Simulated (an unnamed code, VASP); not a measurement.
## GaN in two plane-wave programs

Wanted: the spread between two codes on one cell, functional and k mesh. The cell is taken from a series of runs on this material, whose earlier steps may have relaxed, scaled, displaced or heated it; both programs get it as it stands.

Calculated with the unnamed code; plane waves, with VASP 6.6.1 beside it; LDA.

## Step 1: Set-up

It takes space group F-43m (No. 216, cubic). Conventional cell: a = 4.455 Å, b = 4.455 Å, c = 4.455 Å, α = 90.00°, β = 90.00°, γ = 90.00°. Nearest to Ga lie 4 N at 1.93 Å. Nearest to N lie 4 Ga at 1.93 Å. Farther neighbours and most contacts between anions are not listed.

As a file:

```cif
data_structure
_symmetry_space_group_name_H-M 'F-43m'
_symmetry_Int_Tables_number 216
_cell_length_a 4.4552
_cell_length_b 4.4552
_cell_length_c 4.4552
_cell_angle_alpha 90.000
_cell_angle_beta 90.000
_cell_angle_gamma 90.000
_cell_volume 88.43
loop_
_atom_site_label
_atom_site_type_symbol
_atom_site_symmetry_multiplicity
_atom_site_Wyckoff_symbol
_atom_site_fract_x
_atom_site_fract_y
_atom_site_fract_z
_atom_site_occupancy
Ga1 Ga 4 a 0.00000 0.00000 0.00000 1
N1 N 4 c 0.25000 0.25000 0.25000 1
```

## Step 2: VASP: zone-centre phonons, LDA

Second derivatives magnify differences that forces hide, and they need a tight electronic threshold.

Lines of VASP's logs that name or quote its potential files are left out.

Contents of INCAR:

```
SYSTEM = GaN
PREC = Accurate
ENCUT = 600
EDIFF = 1E-08
NELM = 120
ISMEAR = 0
SIGMA = 0.01
LREAL = .FALSE.
ALGO = Normal
GGA = PW92
NBANDS = 15
LORBIT = 11
LWAVE = .FALSE.
LCHARG = .FALSE.
ISIF = 2
IBRION = 8
LEPSILON = .TRUE.
LASPH = .TRUE.
GGA_COMPAT = .FALSE.
EFERMI = MIDGAP
KPAR = 2
```

Contents of POSCAR:

```
GaN
1.0
    0.0000000000      2.2276025128      2.2276025128
    2.2276025128      0.0000000000      2.2276025128
    2.2276025128      2.2276025128      0.0000000000
Ga N
1 1
Direct
    0.0000000000      0.0000000000      0.0000000000
    0.7500000000      0.7500000000      0.7500000000
```

Contents of KPOINTS:

```
Automatic mesh
0
Gamma
12 12 12
0 0 0
```

Potentials, in the order of the species: Ga_d and N (LDA family, release 64).

The run is started by

```bash
$ mpirun -np 2 vasp_std
```

Numbers of over 12 decimals in the logs are rounded to 6 here.

Log:

```text
[banner, memory and clock lines left out]
running    2 mpi-ranks, on    1 nodes
 distrk:  each k-point on    1 cores,    2 groups
 distr:  one band on    1 cores,    1 groups

 POSCAR found type information on POSCAR GaN
 POSCAR found :  2 types and       2 ions
|                                                                             |
|               ----> ADVICE to this user running VASP <----                  |
|                                                                             |
|     You enforced a specific xc type in the INCAR file but a different       |
|     [... a line on the potential file left out ...]
|     I HOPE YOU KNOW WHAT YOU ARE DOING!                                     |
|                                                                             |

 LDA part: xc-table for (Slater(with rela. corr.)+PW92), standard interpolation
 POSCAR, INCAR and KPOINTS ok, starting setup
 FFT: planning ... GRIDC
 FFT: planning ... GRID_SOFT
 FFT: planning ... GRID
 WAVECAR not read
 entering main loop
       N       E                     dE             d eps       ncg     rms          rms(c)
DAV:   1     0.906960710269E+02    0.90696E+02   -0.10277E+04  2359   0.238E+03
DAV:   2    -0.936167818194E+01   -0.10006E+03   -0.93604E+02  2489   0.369E+02
DAV:   3    -0.159665558096E+02   -0.66049E+01   -0.65781E+01  2398   0.791E+01
DAV:   4    -0.160411587784E+02   -0.74603E-01   -0.74593E-01  2687   0.891E+00
DAV:   5    -0.160421326833E+02   -0.97390E-03   -0.97389E-03  2525   0.971E-01    0.763E+00
DAV:   6    -0.140075857625E+02    0.20345E+01   -0.52408E+00  3247   0.443E+01    0.266E+00
DAV:   7    -0.139802791558E+02    0.27307E-01   -0.26849E-01  2448   0.647E+00    0.168E+00
DAV:   8    -0.139555073774E+02    0.24772E-01   -0.70246E-02  2594   0.302E+00    0.696E-01
DAV:   9    -0.139521712506E+02    0.33361E-02   -0.12740E-02  2893   0.253E+00    0.198E-01
DAV:  10    -0.139522344891E+02   -0.63239E-04   -0.16097E-03  2773   0.588E-01    0.799E-02
DAV:  11    -0.139521650156E+02    0.69474E-04   -0.22990E-04  3261   0.283E-01    0.112E-02
DAV:  12    -0.139521670431E+02   -0.20275E-05   -0.18296E-05  2475   0.493E-02    0.159E-03
DAV:  13    -0.139521670112E+02    0.31890E-07   -0.64821E-07  3379   0.159E-02    0.130E-03
DAV:  14    -0.139521670144E+02   -0.32624E-08   -0.37799E-08  2460   0.197E-03
   1 F= -.13952167E+02 E0= -.13952167E+02  d E =0.000000E+00
 Linear response reoptimize wavefunctions to high precision
DAV:   1    -0.139521670141E+02    0.31287E-09   -0.14264E-09  1876   0.450E-04
DAV:   2    -0.139521670142E+02   -0.87311E-10   -0.41283E-10  1472   0.200E-04
 Linear response G [H, r] |phi>, progress :
  Direction:   1
       N       E                     dE             d eps       ncg     rms
 LRF_COMMUTATOR internal error: the vector H(1)-e(1) S(1) |phi(0)> is not orthog
 onal to |phi(0)> (1.080202561318799E-004,1.640354518883669E-014)
 LRF_COMMUTATOR internal error: the vector H(1)-e(1) S(1) |phi(0)> is not orthog
 onal to |phi(0)> (1.086866583546314E-004,1.304512053934559E-015)
 LRF_COMMUTATOR internal error: the vector H(1)-e(1) S(1) |phi(0)> is not orthog
 onal to |phi(0)> (-1.238133136414899E-004,4.728856195512776E-015)
RMM:   1    -0.456960764065E+02   -0.45696E+02   -0.66453E+00  2638   0.274E+02
 LRF_COMMUTATOR internal error: the vector H(1)-e(1) S(1) |phi(0)> is not orthog
 onal to |phi(0)> (1.080202561318799E-004,1.640354518883669E-014)
 LRF_COMMUTATOR internal error: the vector H(1)-e(1) S(1) |phi(0)> is not orthog
 onal to |phi(0)> (1.086866583546314E-004,1.304512053934559E-015)
 LRF_COMMUTATOR internal error: the vector H(1)-e(1) S(1) |phi(0)> is not orthog
 onal to |phi(0)> (-1.238133136414899E-004,4.728856195512776E-015)
RMM:   2    -0.481895846070E+02   -0.24935E+01   -0.72273E+01  4173   0.593E+01
 LRF_COMMUTATOR internal error: the vector H(1)-e(1) S(1) |phi(0)> is not orthog
 onal to |phi(0)> (1.080202561318799E-004,1.640354518883669E-014)
 LRF_COMMUTATOR internal error: the vector H(1)-e(1) S(1) |phi(0)> is not orthog
 onal to |phi(0)> (1.086866583546314E-004,1.304512053934559E-015)
 LRF_COMMUTATOR internal error: the vector H(1)-e(1) S(1) |phi(0)> is not orthog
 onal to |phi(0)> (-1.238133136414899E-004,4.728856195512776E-015)
RMM:   3    -0.495788645378E+02   -0.13893E+01   -0.33935E+00  4407   0.167E+01
RMM:   4    -0.496332624447E+02   -0.54398E-01   -0.15902E-01  4686   0.367E+00
RMM:   5    -0.496389109929E+02   -0.56485E-02   -0.10665E-02  4784   0.765E-01
RMM:   6    -0.496393083276E+02   -0.39733E-03   -0.47746E-03  4787   0.237E-01
RMM:   7    -0.496389527752E+02    0.35555E-03   -0.12826E-04  4852   0.754E-02
RMM:   8    -0.496390253910E+02   -0.72616E-04   -0.68598E-04  4871   0.268E-02
RMM:   9    -0.496389603975E+02    0.64994E-04    0.13941E-05  4848   0.819E-03
RMM:  10    -0.496389710098E+02   -0.10612E-04   -0.86169E-05  4616   0.317E-03
[...]
RMM:   3    -0.350909367218E+00   -0.19909E-02   -0.49280E-03  4518   0.366E-01
RMM:   4    -0.350934889217E+00   -0.25522E-04   -0.11544E-04  4644   0.849E-02
RMM:   5    -0.350936189998E+00   -0.13008E-05   -0.72841E-06  4605   0.209E-02
RMM:   6    -0.350936299835E+00   -0.10984E-06   -0.67776E-07  4653   0.644E-03
RMM:   7    -0.350936313705E+00   -0.13870E-07   -0.94883E-08  4515   0.206E-03
[...]
RMM:   9    -0.303280032135E+00   -0.30285E-05    0.23547E-07 17609   0.109E-03    0.967E-05
RMM:  10    -0.303278616305E+00    0.14158E-05    0.86584E-08 17588   0.309E-04    0.280E-05
RMM:  11    -0.303278372084E+00    0.24422E-06   -0.13499E-08 11340   0.948E-05    0.138E-05
RMM:  12    -0.303278514924E+00   -0.14284E-06   -0.27443E-08  6595   0.574E-05    0.278E-06
 change of polarisation eV/A/(eV/A) component  1 :     0.576     0.114     0.063
 dielectric tensor                  component  1 :     5.713     0.934     0.518
 Linear response to external field, progress :
  Direction:   2
       N       E                     dE             d eps       ncg     rms          rms(c)
RMM:   1    -0.460335048868E-01   -0.46034E-01    0.17302E+00  9095   0.747E+00
RMM:   2    -0.299523235445E+00   -0.25349E+00   -0.29439E-02 17199   0.148E+00    0.834E-01
RMM:   3    -0.294765760608E+00    0.47575E-02   -0.47286E-03 16959   0.563E-01    0.477E-01
RMM:   4    -0.302919642696E+00   -0.81539E-02   -0.43578E-03 17064   0.574E-01    0.340E-02
RMM:   5    -0.303011158231E+00   -0.91516E-04   -0.23976E-04 17686   0.138E-01    0.287E-02
RMM:   6    -0.303055782792E+00   -0.44625E-04   -0.10267E-05 17404   0.368E-02    0.121E-02
RMM:   7    -0.303277589015E+00   -0.22181E-03   -0.13201E-06 17064   0.152E-02    0.179E-03
RMM:   8    -0.303277237861E+00    0.35115E-06    0.61158E-07 17818   0.466E-03    0.288E-04
RMM:   9    -0.303280417932E+00   -0.31801E-05    0.25637E-07 17581   0.109E-03    0.920E-05
RMM:  10    -0.303278898454E+00    0.15195E-05    0.87377E-08 17550   0.304E-04    0.279E-05
RMM:  11    -0.303278684111E+00    0.21434E-06    0.31537E-09 11188   0.935E-05    0.133E-05
RMM:  12    -0.303278816510E+00   -0.13240E-06    0.80024E-09  6585   0.577E-05    0.231E-06
 change of polarisation eV/A/(eV/A) component  2 :     0.092     0.576     0.063
 dielectric tensor                  component  2 :     0.752     5.713     0.515
 Linear response to external field, progress :
  Direction:   3
       N       E                     dE             d eps       ncg     rms          rms(c)
RMM:   1    -0.462115016972E-01   -0.46212E-01    0.17284E+00  9093   0.747E+00
RMM:   2    -0.299532091288E+00   -0.25332E+00   -0.29384E-02 17192   0.148E+00    0.834E-01
RMM:   3    -0.294765547063E+00    0.47665E-02   -0.47238E-03 16957   0.563E-01    0.477E-01
RMM:   4    -0.302918718874E+00   -0.81532E-02   -0.43539E-03 17070   0.574E-01    0.340E-02
RMM:   5    -0.303011291883E+00   -0.92573E-04   -0.24254E-04 17682   0.138E-01    0.287E-02
RMM:   6    -0.303055672822E+00   -0.44381E-04   -0.10582E-05 17399   0.369E-02    0.121E-02
RMM:   7    -0.303277607754E+00   -0.22193E-03   -0.14313E-06 17064   0.152E-02    0.179E-03
RMM:   8    -0.303277249651E+00    0.35810E-06    0.53839E-07 17819   0.466E-03    0.287E-04
RMM:   9    -0.303280325354E+00   -0.30757E-05    0.18179E-07 17600   0.109E-03    0.943E-05
RMM:  10    -0.303278894322E+00    0.14310E-05    0.78541E-08 17583   0.306E-04    0.281E-05
RMM:  11    -0.303278640951E+00    0.25337E-06   -0.94484E-09 11160   0.937E-05    0.138E-05
RMM:  12    -0.303278780999E+00   -0.14005E-06    0.75914E-09  6631   0.579E-05    0.264E-06
 change of polarisation eV/A/(eV/A) component  3 :     0.075     0.103     0.576
 dielectric tensor                  component  3 :     0.611     0.841     5.713
 Linear response DOF=           2
 Linear response progress:
  Degree of freedom:   1/  2
       N       E                     dE             d eps       ncg     rms          rms(c)
RMM:   1    -0.163260619132E+00   -0.16326E+00    0.27351E-01 10710   0.923E+00
RMM:   2    -0.161094493254E+00    0.21661E-02   -0.34077E-02 16270   0.167E+00    0.559E-02
RMM:   3    -0.161288472349E+00   -0.19398E-03   -0.24531E-03 16553   0.397E-01    0.338E-02
RMM:   4    -0.160915022037E+00    0.37345E-03   -0.15085E-04 17296   0.110E-01    0.354E-03
RMM:   5    -0.160928211142E+00   -0.13189E-04   -0.30336E-05 17818   0.316E-02    0.213E-03
RMM:   6    -0.160922536604E+00    0.56745E-05   -0.11607E-05 17811   0.997E-03    0.320E-04
RMM:   7    -0.160921955402E+00    0.58120E-06   -0.40823E-06 18149   0.347E-03    0.195E-04
RMM:   8    -0.160921913206E+00    0.42196E-07   -0.28159E-06 17932   0.119E-03    0.352E-05
RMM:   9    -0.160921655050E+00    0.25816E-06   -0.88852E-07 18058   0.450E-04    0.109E-05
RMM:  10    -0.160921539513E+00    0.11554E-06   -0.69346E-07 17861   0.187E-04    0.241E-06
RMM:  11    -0.160921453641E+00    0.85872E-07    0.52168E-08 18221   0.897E-05    0.823E-07
RMM:  12    -0.160921492255E+00   -0.38614E-07   -0.35513E-07 17669   0.537E-05    0.382E-07
RMM:  13    -0.160921448872E+00    0.43383E-07    0.44754E-08 15537   0.388E-05    0.130E-07
RMM:  14    -0.160921463794E+00   -0.14921E-07   -0.11657E-07 12888   0.325E-05    0.534E-08
 first order change of Fermi-energy  -0.65157E+00
 force on displaced ion       1 direction 1 : -13.292   0.000   0.000
 Born effective charge ion    1 direction 1 :   2.625   0.000   0.000
 Linear response progress:
  Degree of freedom:   2/  2
       N       E                     dE             d eps       ncg     rms          rms(c)
RMM:   1    -0.236350321048E+00   -0.23635E+00    0.91224E-02 19459   0.405E+00
RMM:   2    -0.227310299523E+00    0.90400E-02   -0.86217E-03 14528   0.103E+00    0.144E-01
RMM:   3    -0.228398036822E+00   -0.10877E-02   -0.15338E-03 16046   0.334E-01    0.707E-02
RMM:   4    -0.229623636167E+00   -0.12256E-02   -0.36357E-04 15930   0.134E-01    0.177E-02
RMM:   5    -0.229704040306E+00   -0.80404E-04   -0.12951E-05 16522   0.313E-02    0.267E-03
RMM:   6    -0.229652682785E+00    0.51358E-04   -0.10081E-06 16164   0.799E-03    0.126E-03
RMM:   7    -0.229645992661E+00    0.66901E-05   -0.20681E-08 16952   0.198E-03    0.203E-04
RMM:   8    -0.229644389995E+00    0.16027E-05    0.93014E-09 16720   0.512E-04    0.264E-05
RMM:   9    -0.229644057214E+00    0.33278E-06    0.46761E-09 16948   0.159E-04    0.110E-05
RMM:  10    -0.229644190513E+00   -0.13330E-06    0.35640E-09 16659   0.689E-05    0.179E-06
RMM:  11    -0.229644207194E+00   -0.16681E-07    0.27567E-09 16718   0.371E-05    0.548E-07
RMM:  12    -0.229644200059E+00    0.71348E-08    0.38651E-09 15451   0.279E-05    0.116E-07
 first order change of Fermi-energy   0.65186E+00
 force on displaced ion       2 direction 1 : -13.306   0.000   0.000
 Born effective charge ion    2 direction 1 :  -2.626   0.000   0.000
 Born effective charges drift removed
 Linear response finished
```

Hardware: 2 MPI ranks of Intel Xeon Platinum 8481C at 2.70GHz (Sapphire Rapids), shared host.

OUTCAR, selected parts (step 2):

```text
ion  position               nearest neighbor table
   1  0.000  0.000  0.000-   2 1.93   2 1.93   2 1.93   2 1.93
   2  0.750  0.750  0.750-   1 1.93   1 1.93   1 1.93   1 1.93

  LATTYP: Found a face centered cubic cell.
 ALAT       =     4.4552050256

 Subroutine GETGRP returns: Found 24 space group operations
 (whereof 24 operations were pure point group operations)

The static configuration has the point symmetry T_d .

 Found     72 irreducible k-points:

   k-points           NKPTS =     72   k-points in BZ     NKDIM =     72   number of bands    NBANDS=     15

   dimension x,y,z NGX =    28 NGY =   28 NGZ =   28
   dimension x,y,z NGXF=    56 NGYF=   56 NGZF=   56

   ENCUT  =  600.0 eV  44.10 Ry    6.64 a.u.   6.29  6.29  6.29*2*pi/ulx,y,z

   NELECT =      18.0000    total number of electrons

 k-points in reciprocal lattice and weights: Automatic mesh
   0.00000000  0.00000000  0.00000000       0.001
   0.08333333  0.00000000  0.00000000       0.005
   0.16666667  0.00000000  0.00000000       0.005
   0.25000000  0.00000000  0.00000000       0.005
   0.33333333  0.00000000  0.00000000       0.005
   0.41666667  0.00000000  0.00000000       0.005
   0.50000000  0.00000000  0.00000000       0.002
   0.08333333  0.08333333  0.00000000       0.003
   0.16666667  0.08333333  0.00000000       0.014
[...]
-0.33333333  0.50000000  0.16666667       0.007
  -0.25000000  0.50000000  0.25000000       0.003

 average (electrostatic) potential at core
       1 -64.3778       2 -61.6386

  Total        0.1106287      0.1106287      0.1106287     -0.0000000      0.0000000     -0.0000000
  in kB        8.0174334      8.0174334      8.0174334     -0.0000000      0.0000000     -0.0000000
  external PRESSURE =       8.0174334 kB  Pullay stress =       0.0000000 kB

  energy-cutoff  :      600.00
  volume of cell :       22.11
      direct lattice vectors                 reciprocal lattice vectors
     0.000000000  2.227602513  2.227602513    -0.224456561  0.224456561  0.224456561
     2.227602513  0.000000000  2.227602513     0.224456561 -0.224456561  0.224456561
     2.227602513  2.227602513  0.000000000     0.224456561  0.224456561 -0.224456561

 POSITION                                       TOTAL-FORCE (eV/Angst)
 -----------------------------------------------------------------------------------
      0.00000      0.00000      0.00000        -0.000000     -0.000000     -0.000000
      3.34140      3.34140      3.34140         0.000000      0.000000      0.000000
 -----------------------------------------------------------------------------------
    total drift:                                0.000000      0.000000     -0.000000

 MACROSCOPIC STATIC DIELECTRIC TENSOR (including local field effects in DFT)
 ------------------------------------------------------
           5.712766     0.000000    -0.000000
          -0.000000     5.712766     0.000000
           0.000000     0.000000     5.712766
 ------------------------------------------------------

 PIEZOELECTRIC TENSOR (including local field effects)  for field in x, y, z        (C/m^2)
          XX          YY          ZZ          XY          YZ          ZX
  --------------------------------------------------------------------------------
  x     0.00000    -0.00000    -0.00000     0.00000     1.01437     0.00000
  y    -0.00000    -0.00000    -0.00000     0.00000     0.00000     1.01437
  z    -0.00000    -0.00000     0.00000     1.01437     0.00000     0.00000

 BORN EFFECTIVE CHARGES (including local field effects) (in |e|, cummulative output)
 ---------------------------------------------------------------------------------
 ion    1
    1     2.62543     0.00000     0.00000
    2     0.00000     2.62543    -0.00000
    3     0.00000     0.00000     2.62543
 ion    2
    1    -2.62543    -0.00000    -0.00000
    2    -0.00000    -2.62543     0.00000
    3     0.00000     0.00000    -2.62543

 Eigenvectors and eigenvalues of the dynamical matrix
 ----------------------------------------------------

   1 f  =   16.699109 THz   104.923597 2PiTHz  557.022323 cm-1    69.061935 meV
             X         Y         Z           dx          dy          dz
      0.000000  0.000000  0.000000     0.000000    0.000000   -0.408759
      3.341404  3.341404  3.341404     0.000000   -0.000000    0.912642

   2 f  =   16.699109 THz   104.923597 2PiTHz  557.022323 cm-1    69.061935 meV
             X         Y         Z           dx          dy          dz
      0.000000  0.000000  0.000000     0.408759   -0.000000   -0.000000
      3.341404  3.341404  3.341404    -0.912642    0.000000   -0.000000

   3 f  =   16.699109 THz   104.923597 2PiTHz  557.022323 cm-1    69.061935 meV
             X         Y         Z           dx          dy          dz
      0.000000  0.000000  0.000000    -0.000000   -0.408759    0.000000
      3.341404  3.341404  3.341404     0.000000    0.912642    0.000000

   4 f/i=    0.003230 THz     0.020292 2PiTHz    0.107729 cm-1     0.013357 meV
             X         Y         Z           dx          dy          dz
      0.000000  0.000000  0.000000    -0.261698   -0.389067    0.782980
      3.341404  3.341404  3.341404    -0.117210   -0.174257    0.350685

   5 f/i=    0.003230 THz     0.020292 2PiTHz    0.107729 cm-1     0.013357 meV
             X         Y         Z           dx          dy          dz
      0.000000  0.000000  0.000000     0.853718    0.062657    0.316475
      3.341404  3.341404  3.341404     0.382367    0.028063    0.141745

   6 f/i=    0.003230 THz     0.020292 2PiTHz    0.107729 cm-1     0.013357 meV
             X         Y         Z           dx          dy          dz
      0.000000  0.000000  0.000000     0.188671   -0.823175   -0.345980
      3.341404  3.341404  3.341404     0.084503   -0.368688   -0.154959

 MACROSCOPIC STATIC DIELECTRIC TENSOR IONIC CONTRIBUTION
 ------------------------------------------------------
           4.242329     0.000000    -0.000000
           0.000000     4.242329     0.000000
          -0.000000     0.000000     4.242329
 ------------------------------------------------------

 ELASTIC MODULI CONTR FROM IONIC RELAXATION (kBar)
 Direction    XX          YY          ZZ          XY          YZ          ZX
 --------------------------------------------------------------------------------
 XX          -0.0000     -0.0000      0.0000      0.0000     -0.0000      0.0000
 YY          -0.0000     -0.0000     -0.0000      0.0000      0.0000      0.0000
 ZZ           0.0000     -0.0000     -0.0000     -0.0000      0.0000      0.0000
 XY           0.0000      0.0000     -0.0000   -444.5892      0.0000      0.0000
 YZ          -0.0000      0.0000      0.0000      0.0000   -444.5892     -0.0000
 ZX           0.0000      0.0000      0.0000      0.0000     -0.0000   -444.5892
 --------------------------------------------------------------------------------

 PIEZOELECTRIC TENSOR IONIC CONTR  for field in x, y, z        (C/m^2)
          XX          YY          ZZ          XY          YZ          ZX
  --------------------------------------------------------------------------------
  x    -0.00000     0.00000     0.00000     0.00000    -1.29227    -0.00000
  y     0.00000     0.00000     0.00000     0.00000    -0.00000    -1.29227
  z     0.00000     0.00000    -0.00000    -1.29227     0.00000    -0.00000
```

(Continued in part 2 of 2.)

[Lines on the potential files, build, host, timing and source positions are cut from VASP's logs without a mark.]

[Logs are printed without paths, hosts, clocks, repeated set-up lines and the standing remarks that a program may print on its own settings, such as how far it seeks lower states.]

[Hosts, paths, dates, database ids (printed as entryN), source tags and the programs' standing remarks are cut or masked in the printed files.]

[VASP runs that did not converge can be left out without a line of their own.]
